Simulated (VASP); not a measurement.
Write the native input for VASP 6.6.1 that does the following.

```
Task                   : single point
Functional             : r2SCAN
Potentials or basis    : VASP PAW PBE potentials, release 64 (Si)
Cutoff                 : 520 eV
k mesh                 : 12 × 12 × 12
Occupations            : gaussian, width 0.1 eV
Spin                   : no spin polarisation
Dipole correction      : no
Further INCAR settings : ALGO = Normal; EDIFF = 1e-06; NBANDS = 16
```

Crystal: Si.

```xyz
4
Lattice="0.0000 2.6709 4.6491 2.4503 0.0000 4.6491 2.4503 2.6709 0.0000" Properties=species:S:1:pos:R:3 pbc="T T T"
Si    2.4503    3.8958    4.6491
Si    2.4503    1.4460    4.6491
Si    2.4503    2.6709    7.2176
Si    2.4503    2.6709    2.0806
```

The input as run:

POSCAR

```
Si
1.0
    0.0000000000      2.6709151044      4.6491148938
    2.4503381364      0.0000000000      4.6491148938
    2.4503381364      2.6709151044      0.0000000000
Si
4
Direct
    0.7293097828      0.2706902172      0.7293097828
    0.2706902172      0.7293097828      0.2706902172
    0.7762384754      0.7762384754      0.2237615246
    0.2237615246      0.2237615246      0.7762384754
```

INCAR.step1

```
SYSTEM = Si
ALGO = Normal
EDIFF = 1E-4
ENCUT = 520
GGA = PE
ISMEAR = 0
LASPH = .TRUE.
LCHARG = .FALSE.
LREAL = .FALSE.
LWAVE = .TRUE.
NBANDS = 16
NELM = 100
PREC = Accurate
SIGMA = 0.1
```

INCAR.step2

```
SYSTEM = Si
ALGO = Normal
EDIFF = 1E-6
ENCUT = 520
ISIF = 2
ISMEAR = 0
ISTART = 1
LASPH = .TRUE.
LCHARG = .TRUE.
LELF = .TRUE.
LMIXTAU = .TRUE.
LREAL = .FALSE.
LVHAR = .TRUE.
LWAVE = .FALSE.
METAGGA = R2SCAN
NBANDS = 16
NELM = 100
PREC = Accurate
SIGMA = 0.1
```

KPOINTS

```
k-points
0
G
  12 12 12
  0 0 0
```

Potentials or basis: VASP PAW PBE potentials, release 64 (Si).

Run with:

```sh
$ cat potpaw_PBE.64/Si/POTCAR > POTCAR
$ cp INCAR.step1 INCAR
$ mpirun -np 1 vasp_std > vasp.out
$ cp INCAR.step2 INCAR
$ mpirun -np 1 vasp_std > vasp.out
```

Results of the run:

```
Pressure               : -0.1 GPa
Largest force          : 0.011 eV/Å
Band gap on the k mesh : zero (band 8 reaches 11.24 eV, above the bottom of band 9 at 7.06 eV)
```

Caveat: the PAW data sets were made with another functional, which shifts forces and pressure a little.

It took 14 min on 1 thread of Oxide Virtual Turin-like Processor (shared host), peak memory 0.3 GiB.
